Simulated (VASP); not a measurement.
# Cu3Sb (Pm-3m) in VASP: a series of runs

The runs below take Cu3Sb through single point, with PBEsol+D3(BJ).

All numbers are computed with VASP 6.6.1; they aren't measurements. Logs are shortened: lines on timing, memory, paths and dates and some standing lists are left out, and cuts for length are marked.

### 1 The structure

Symmetry: Pm-3m, No. 221, cubic system. Conventional cell: a = 3.794 Å, b = 3.794 Å, c = 3.794 Å, α = 90.00°, β = 90.00°, γ = 90.00°. Around Cu (site symmetry 4/mmm) lie 8 Cu at 2.68 Å and 4 Sb at 2.68 Å. Sb (site symmetry m-3m) is surrounded by 12 Cu at 2.68 Å.

The cell comes from a database or a generator and needn't be the stable form of this composition.

### 2 Single point, PBEsol+D3(BJ)

File INCAR:

```
  PREC = Accurate
  ENCUT = 520
  EDIFF = 1E-7
  ISMEAR = -1
  SIGMA = 0.05
  LREAL = F
  LASPH = T
  NELM = 100
  ALGO = Normal
  ISIF = 2
  LWAVE = F
  LCHARG = F
  GGA = PS
  IVDW = 12
  NBANDS = 27
```

File KPOINTS:

```
Automatic mesh
0
Gamma
  11 11 11
```

File POSCAR:

```
Cu3Sb
1.0
    3.7944149927      0.0000000000      0.0000000000
    0.0000000000      3.7944149927      0.0000000000
    0.0000000000      0.0000000000      3.7944149927
Cu Sb
3 1
Direct
    0.5000000000      0.5000000000      0.0000000000
    0.5000000000      0.0000000000      0.5000000000
    0.0000000000      0.5000000000      0.5000000000
    0.0000000000      0.0000000000      0.0000000000
```

Potentials or basis: VASP PAW PBE potentials, release 64 (Cu, Sb).

Started as:

```bash
$ cat potpaw_PBE.64/Cu/POTCAR potpaw_PBE.64/Sb/POTCAR > POTCAR
$ mpirun -np 1 vasp_std > vasp.out
```

OUTCAR:

```text
PREC = Accurate
   ENCUT = 520
   EDIFF = 1E-7
   ISMEAR = -1
   LREAL = F
   LASPH = T
   NELM = 100
   ISIF = 2
   GGA = PS
   IVDW = 12
 IVDW          = 12

 ion  position               nearest neighbor table
   1  0.500  0.500  0.000-   2 2.68   3 2.68   4 2.68   2 2.68   3 2.68   2 2.68   4 2.68   2 2.68
                             3 2.68   4 2.68   3 2.68   4 2.68
   2  0.500  0.000  0.500-   1 2.68   3 2.68   4 2.68   1 2.68   4 2.68   1 2.68   3 2.68   1 2.68
                             3 2.68   4 2.68   4 2.68   3 2.68
   3  0.000  0.500  0.500-   1 2.68   2 2.68   4 2.68   1 2.68   4 2.68   2 2.68   4 2.68   4 2.68
                             1 2.68   2 2.68   1 2.68   2 2.68
   4  0.000  0.000  0.000-   1 2.68   2 2.68   3 2.68   2 2.68   3 2.68   1 2.68   3 2.68   3 2.68
                             1 2.68   2 2.68   2 2.68   1 2.68

  LATTYP: Found a simple cubic cell.
 ALAT       =     3.7944149927

  Lattice vectors:

 A1 = (   3.7944149927,   0.0000000000,   0.0000000000)
 A2 = (   0.0000000000,   3.7944149927,   0.0000000000)
 A3 = (   0.0000000000,   0.0000000000,   3.7944149927)

Analysis of symmetry for initial positions (statically):
=====================================================================
 Subroutine PRICEL returns:
 Original cell was already a primitive cell.

 Routine SETGRP: Setting up the symmetry group for a
 simple cubic supercell.

 Subroutine GETGRP returns: Found 48 space group operations
 (whereof 48 operations were pure point group operations)
 out of a pool of 48 trial point group operations.

The static configuration has the point symmetry O_h .

Analysis of symmetry for dynamics (positions and initial velocities):
=====================================================================
 Subroutine PRICEL returns:
 Original cell was already a primitive cell.

 Routine SETGRP: Setting up the symmetry group for a
 simple cubic supercell.

 Subroutine GETGRP returns: Found 48 space group operations
 (whereof 48 operations were pure point group operations)
 out of a pool of 48 trial point group operations.

The dynamic configuration has the point symmetry O_h .

 Subroutine INISYM returns: Found 48 space group operations
 (whereof 48 operations are pure point group operations),
 and found     1 'primitive' translations

----------------------------------------------------------------------------------------

                                     Primitive cell

  volume of cell :      54.6304

  direct lattice vectors                    reciprocal lattice vectors
     3.794414993  0.000000000  0.000000000     0.263545237  0.000000000  0.000000000
     0.000000000  3.794414993  0.000000000     0.000000000  0.263545237  0.000000000
     0.000000000  0.000000000  3.794414993     0.000000000  0.000000000  0.263545237

  length of vectors
     3.794414993  3.794414993  3.794414993     0.263545237  0.263545237  0.263545237

  position of ions in fractional coordinates (direct lattice)
     0.500000000  0.500000000  0.000000000
     0.500000000  0.000000000  0.500000000
     0.000000000  0.500000000  0.500000000
     0.000000000  0.000000000  0.000000000

  ion indices of the primitive-cell ions
   primitive index   ion index
                 1           1
                 2           2
                 3           3
                 4           4

----------------------------------------------------------------------------------------

 KPOINTS: Automatic mesh

Automatic generation of k-mesh.
 Grid dimensions read from file:
 generate k-points for:   11   11   11

 Generating k-lattice:

  Cartesian coordinates                     Fractional coordinates (reciprocal lattice)
     0.023958658  0.000000000  0.000000000     0.090909091  0.000000000  0.000000000
     0.000000000  0.023958658  0.000000000     0.000000000  0.090909091  0.000000000
     0.000000000  0.000000000  0.023958658     0.000000000  0.000000000  0.090909091

  Length of vectors
     0.023958658  0.023958658  0.023958658

  Shift w.r.t. Gamma in fractional coordinates (k-lattice)
     0.000000000  0.000000000  0.000000000

 Subroutine IBZKPT returns following result:
 ===========================================

 Found     56 irreducible k-points:

 Following reciprocal coordinates:
            Coordinates               Weight
  0.000000  0.000000  0.000000      1.000000
  0.090909  0.000000  0.000000      6.000000
  0.181818  0.000000  0.000000      6.000000
  0.272727  0.000000  0.000000      6.000000
  0.363636  0.000000  0.000000      6.000000
  0.454545  0.000000  0.000000      6.000000
[... 16 lines left out ...]
  0.181818  0.090909  0.090909     24.000000
  0.272727  0.090909  0.090909     24.000000
 [... further k-points ...]
   k-points           NKPTS =     56   k-points in BZ     NKDIM =     56   number of bands    NBANDS=     27
   number of dos      NEDOS =    301   number of ions     NIONS =      4
   total plane-waves  NPLWV =  21952
   dimension x,y,z NGX =    28 NGY =   28 NGZ =   28
   dimension x,y,z NGXF=    56 NGYF=   56 NGZF=   56
   ions per type =               3   1
   NGX,Y,Z   is equivalent  to a cutoff of  12.27, 12.27, 12.27 a.u.
   NGXF,Y,Z  is equivalent  to a cutoff of  24.54, 24.54, 24.54 a.u.
 SYSTEM =  unknown system
   PREC   = accura    normal or accurate (medium, high low for compatibility)
   ISTART =      0    job   : 0-new  1-cont  2-samecut
   ICHARG =      2    charge: 1-file 2-atom 10-const
   ISPIN  =      1    spin polarized calculation?
   LNONCOLLINEAR =      F non collinear calculations
   LSORBIT =      F    spin-orbit coupling
   LASPH  =      T    aspherical Exc in radial PAW
   ENCUT  =  520.0 eV  38.22 Ry    6.18 a.u.   7.06  7.06  7.06*2*pi/ulx,y,z
   NELM   =    100;   NELMIN=  2; NELMDL= -5     # of ELM steps
   EDIFF  = 0.1E-06   stopping-criterion for ELM
   LREAL  =      F    real-space projection
   EDIFFG = 0.1E-05   stopping-criterion for IOM
   NSW    =      0    number of steps for IOM
   IBRION =     -1    ionic relax: 0-MD 1-quasi-New 2-CG
   NFREE  =      0    steps in history (QN), initial steepest desc. (CG)
   ISIF   =      2    stress and relaxation
   ISYM   =      2    0-nonsym 1-usesym 2-fastsym
   POTIM  = 0.5000    time-step for ionic-motion
   TEBEG  =    0.0;   TEEND  =   0.0 temperature during run
   PSTRESS=    0.0 pullay stress
   NELECT =      38.0000    total number of electrons
   NUPDOWN=      -1.0000    fix difference up-down
   EMIN   =  10.00;   EMAX   =-10.00  energy-range for DOS
   EFERMI =   0.00;   METHOD = LEGACY
   ISMEAR =    -1;   SIGMA  =   0.05  broadening in eV -4-tet -1-fermi 0-gaus
   EFERMI_NEDOS =   21; number of points for ismear=-14 and -15
   IALGO  =     38    algorithm
   IMIX   =      4    mixing-type and parameters
     AMIX     =   0.40;   BMIX     =  1.00
     AMIX_MAG =   1.60;   BMIX_MAG =  1.00
  volume/ion in A,a.u.               =      13.66        92.17
  Fermi-wavevector in a.u.,A,eV,Ry     =   1.450523  2.741090 28.626878  2.104016
  Thomas-Fermi vector in A             =   2.568125
   LORBIT       =      0    0 simple, 1 ext, 2 COOP (PROOUT), +10 PAW based schemes
   GGA     = PS    functional components
   LHFCALC =     F    Hartree Fock is set to
   AEXX    =    0.0000 exact exchange contribution
   IVDW    =    12    specifies the selected vdW correction
   LEPSILON=     F    determine dielectric tensor
   LRPA    =     F    only Hartree local field effects (RPA)
 non-spin polarized calculation
  energy-cutoff  :      520.00
  volume of cell :       54.63
 maximum number of plane-waves:      1484
   NGX = 15   NGY = 15   NGZ = 15

 number of electron      37.9999932 magnetization

 Free energy of the ion-electron system (eV)
  ---------------------------------------------------
  ext. energy  EPLUGINS =         0.00000000
  ---------------------------------------------------
  free energy    TOTEN  =       -17.17935120 eV

  energy without entropy =      -17.16985394  energy(sigma->0) =      -17.17460257

 E-fermi :   9.9012     XC(G=0): -12.5304

 val. band max:        9.8992198791   @ k =   0.4545   0.0909   0.0000
 cond. band min:       9.9022890286   @ k =   0.4545   0.0909   0.0909
 fundamental gap:      0.0030691495
 Fermi energy:         9.9012225888

 k-point     1 :       0.0000    0.0000    0.0000
  band No.  band energies     occupation
      1      -3.3011      2.00000
      2       4.4576      2.00000
      3       5.1292      2.00000
      4       5.1292      2.00000
      5       5.4544      2.00000
      6       5.4544      2.00000
[... 19 lines left out ...]
     26      19.0003      0.00000
     27      19.0003      0.00000

 k-point     2 :       0.0909    0.0000    0.0000
  band No.  band energies     occupation
      1      -3.2225      2.00000
      2       4.4345      2.00000
      3       4.9726      2.00000
      4       5.1746      2.00000
      5       5.4325      2.00000
      6       5.4325      2.00000
[... 19 lines left out ...]
     26      18.5869      0.00000
     27      18.7933      0.00000

 k-point     3 :       0.1818    0.0000    0.0000
  band No.  band energies     occupation
      1      -2.9922      2.00000
      2       3.9911      2.00000
      3       4.8117      2.00000
      4       5.3046      2.00000
      5       5.3605      2.00000
      6       5.3605      2.00000
[... 19 lines left out ...]
     26      17.6891      0.00000
     27      18.9165      0.00000

 k-point     4 :       0.2727    0.0000    0.0000
  band No.  band energies     occupation
      1      -2.6316      2.00000
      2       3.0239      2.00000
      3       4.9259      2.00000
      4       5.2471      2.00000
      5       5.2471      2.00000
      6       5.4994      2.00000
[... 19 lines left out ...]
     26      17.1801      0.00000
     27      19.4345      0.00000
[... 516 lines left out ...]
      4       4.9461      2.00000
      5       5.3007      2.00000
      6       5.4958      2.00000
[... 19 lines left out ...]
     26      18.5198      0.00000
     27      18.5198      0.00000

 k-point    23 :       0.1818    0.0909    0.0909
  band No.  band energies     occupation
      1      -2.8388      2.00000
      2       4.0524      2.00000
      3       4.7260      2.00000
      4       5.0304      2.00000
      5       5.2180      2.00000
      6       5.4850      2.00000
[... 19 lines left out ...]
     26      18.2467      0.00000
     27      18.5865      0.00000

 k-point    24 :       0.2727    0.0909    0.0909
  band No.  band energies     occupation
      1      -2.4830      2.00000
      2       3.1316      2.00000
      3       4.7816      2.00000
      4       5.0839      2.00000
      5       5.1729      2.00000
      6       5.5455      2.00000
[... 19 lines left out ...]
     26      17.8104      0.00000
     27      17.9583      0.00000

 [... further k-points ...]

------------------------ aborting loop because EDIFF is reached ----------------------------------------

 Edisp (eV)   -2.28411

 E8    (eV) :    -1.5177

  FORCE on cell =-STRESS in cart. coord.  units (eV):
  Direction    XX          YY          ZZ          XY          YZ          ZX
  --------------------------------------------------------------------------------------
  -------------------------------------------------------------------------------------
  Total      -0.38410    -0.38410    -0.38410     0.00000    -0.00000     0.00000
  in kB     -11.26474   -11.26474   -11.26474     0.00000    -0.00000     0.00000
  external pressure =      -11.26 kB  Pullay stress =        0.00 kB

 VOLUME and BASIS-vectors are now :
 -----------------------------------------------------------------------------
  energy-cutoff  :      520.00
  volume of cell :       54.63
      direct lattice vectors                 reciprocal lattice vectors
     3.794414993  0.000000000  0.000000000     0.263545237  0.000000000  0.000000000
     0.000000000  3.794414993  0.000000000     0.000000000  0.263545237  0.000000000
     0.000000000  0.000000000  3.794414993     0.000000000  0.000000000  0.263545237

 POSITION                                       TOTAL-FORCE (eV/Angst)
 -----------------------------------------------------------------------------------
      1.89721      1.89721      0.00000         0.000000      0.000000      0.000000
      1.89721      0.00000      1.89721         0.000000      0.000000      0.000000
      0.00000      1.89721      1.89721         0.000000      0.000000      0.000000
      0.00000      0.00000      0.00000         0.000000      0.000000      0.000000
 -----------------------------------------------------------------------------------
    total drift:                                0.000000      0.000000      0.000000

  FREE ENERGIE OF THE ION-ELECTRON SYSTEM (eV)
  ---------------------------------------------------
  free  energy   TOTEN  =       -19.4634573028 eV

  energy  without entropy=      -19.4539600475  energy(sigma->0) =      -19.45870868
```

Run time: 48 s. Hardware: 1 thread of Intel Xeon Platinum 8488C (Sapphire Rapids), shared host; peak memory 0.22 GiB.

Results:

| Item | Value |
| --- | --- |
| Free energy | -19.4635 eV |
| Pressure | -1.1 GPa |
| Band gap on the k mesh | none (metal or under the smearing width) |
| Dispersion energy per atom | -0.571 eV |

Levels at points of the mesh, in eV from the Fermi level:
```tsv
k point	band 16	band 17	band 18	band 19	band 20	band 21	band 22	band 23
(0.00, 0.00, 0.00)	-2.54	-2.32	-2.32	-2.32	0.85	3.37	3.37	7.69
```

Caveat: three body term missing; the PAW data sets were made with another functional, which shifts forces and pressure a little; pairwise dispersion overbinds metals, which lowers pressure and volume. The run has no spin-orbit coupling, so splittings on Sb are missing.

### 3 Single point, PBEsol+D3(BJ)

This run uses another cell than the first one, of 14.80 Å³/atom, 1.084 times its volume.

File INCAR:

```
ALGO = Normal
EDIFF = 1E-6
ENCUT = 520
GGA = PS
ISIF = 2
ISMEAR = -1
IVDW = 12
LASPH = T
LCHARG = T
LELF = T
LREAL = F
LVHAR = T
LWAVE = F
NBANDS = 27
NELM = 100
PREC = Accurate
SIGMA = 0.05
```

File KPOINTS:

```
k-points
0
Gamma
  11 11 11
```

File POSCAR:

```
Cu3Sb
1.0
    3.8973370000      0.0000000000      0.0000000000
    0.0000000000      3.8973370000      0.0000000000
    0.0000000000      0.0000000000      3.8973370000
Cu Sb
3 1
Direct
    0.5000000000      0.5000000000      0.0000000000
    0.5000000000      0.0000000000      0.5000000000
    0.0000000000      0.5000000000      0.5000000000
    0.0000000000      0.0000000000      0.0000000000
```

Potentials or basis: VASP PAW PBE potentials, release 64 (Cu, Sb).

Started as:

```bash
$ cat potpaw_PBE.64/Cu/POTCAR potpaw_PBE.64/Sb/POTCAR > POTCAR
$ mpirun -np 1 vasp_std > vasp.out
```

Run time: 50 s. Hardware: 1 thread of Intel Xeon Platinum 8488C (Sapphire Rapids), shared host; peak memory 0.22 GiB.

The run converged. Its results:

| Property | Result |
| --- | --- |
| Free energy | -19.2895 eV |
| Pressure | -10.1 GPa |
| Band gap on the k mesh | none (metal or under the smearing width) |
| Dispersion energy per atom | -0.526 eV |

Levels at points of the mesh, in eV from the Fermi level:
```csv
k point,band 16,band 17,band 18,band 19,band 20,band 21,band 22,band 23
"(0.00, 0.00, 0.00)",-2.29,-2.09,-2.09,-2.09,0.46,3.22,3.22,7.37
```

Caveat: three body term missing; the PAW data sets were made with another functional, which shifts forces and pressure a little; pairwise dispersion overbinds metals, which lowers pressure and volume.
